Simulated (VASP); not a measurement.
## MgS (Niningerite): electronic free energy of the static lattice less the lowest against volume, fitted and tested on a withheld row

System: MgS (Niningerite), 1 Mg and 1 S in the cell, space group Fm-3m. From the study “MgS (Niningerite) with r2SCAN: from relaxation to properties”.

Method: r2SCAN; plane waves and PAW (Mg, S) (VASP 6.6.1). Settings shared by all rows: PAW datasets (Mg, S), PAW release PBE 64, 6×6×6 k-mesh, ENCUT 400 eV, ISMEAR 0, SIGMA 0.05 eV. Semilocal functionals usually underestimate gaps. No search among competing phases was made, and a listed structure need not be the one stable at ambient conditions. All values are for a static lattice at zero temperature.

Each row is one run; the cell is scaled evenly and the fractional positions agree within 0.0002.

Results; the value marked ? is withheld:

| volume (Å³/atom) | electronic free energy of the static lattice less the lowest (meV/atom) |
| --- | --- |
| 16.458 | 17.88 |
| 16.809 | 7.71 |
| 17.159 | ? |
| 17.509 | 0.00 |
| 17.859 | 1.64 |
| 18.209 | 6.50 |
| 18.56 | 14.24 |

Choose a law, fit it, and give the withheld electronic free energy of the static lattice less the lowest (volume = 17.159 Å³/atom).

**Law.** Energy against volume follows the Birch–Murnaghan form, which is a polynomial in the Eulerian strain: third order, a cubic in t = (V/17.509)^(−2/3) − 1. In symbols, E = c0 + c1 t + c2 t² + c3 t³, with electronic free energy of the static lattice less the lowest in meV/atom.

**Fit.** Least squares on 6 rows gives c0 = 0.0036588, c1 = 4.9035, c2 = 9942.31 and c3 = 310.727.

```
volume (Å³/atom)          t  computed     fit  computed − fit
          16.458   0.042132     17.88  17.882          -0.002
          16.809   0.027574      7.71   7.705           0.005
          17.509          0      0.00   0.004          -0.004
          17.859  -0.013108      1.64   1.647          -0.007
          18.209  -0.025795      6.50   6.487           0.013
           18.56  -0.038117     14.24  14.245          -0.005
```

The slope vanishes at t = -2.47e-4, so the minimum lies at V = 17.509 × (1 + t)^(−3/2) = 17.52 Å³/atom. There B = V d²E/dV² = (4/9)(1 + t)² (d²E/dt²) / V = 80.8 GPa.

**Prediction.** At volume = 17.159 Å³/atom, t = 0.013552, so the law predicts 1.897 meV/atom. The computed value is 1.89 meV/atom, within one unit of its last digit of the prediction. The row lies between fitted rows, so this is an interpolation. The miss is of the size of the rounding of the printed values.

Wall times in the study that this comes from, which may hold more runs than are used here (VASP, SCF, r2SCAN, MgS, 2 atoms, k-mesh 6×6×6, cutoff 400 eV): 7 runs, 9.8 to 12 s each, on 2 MPI ranks of AMD EPYC 7R43 (Zen 3), shared host.

[Lines on the potential files, build, host, timing and source positions are cut from VASP's logs without a mark.]

[Logs are printed without paths, hosts, clocks, repeated set-up lines and the standing remarks that a program may print on its own settings, such as how far it seeks lower states.]

[Hosts, paths, dates, database ids (printed as entryN), source tags and the programs' standing remarks are cut or masked in the printed files.]

[A measured line is paired with the nearest computed mode of its activity, which favours agreement.]

[In band tables of VASP the shares of atoms and orbitals are scaled to a sum of 1 inside the atoms' spheres.]
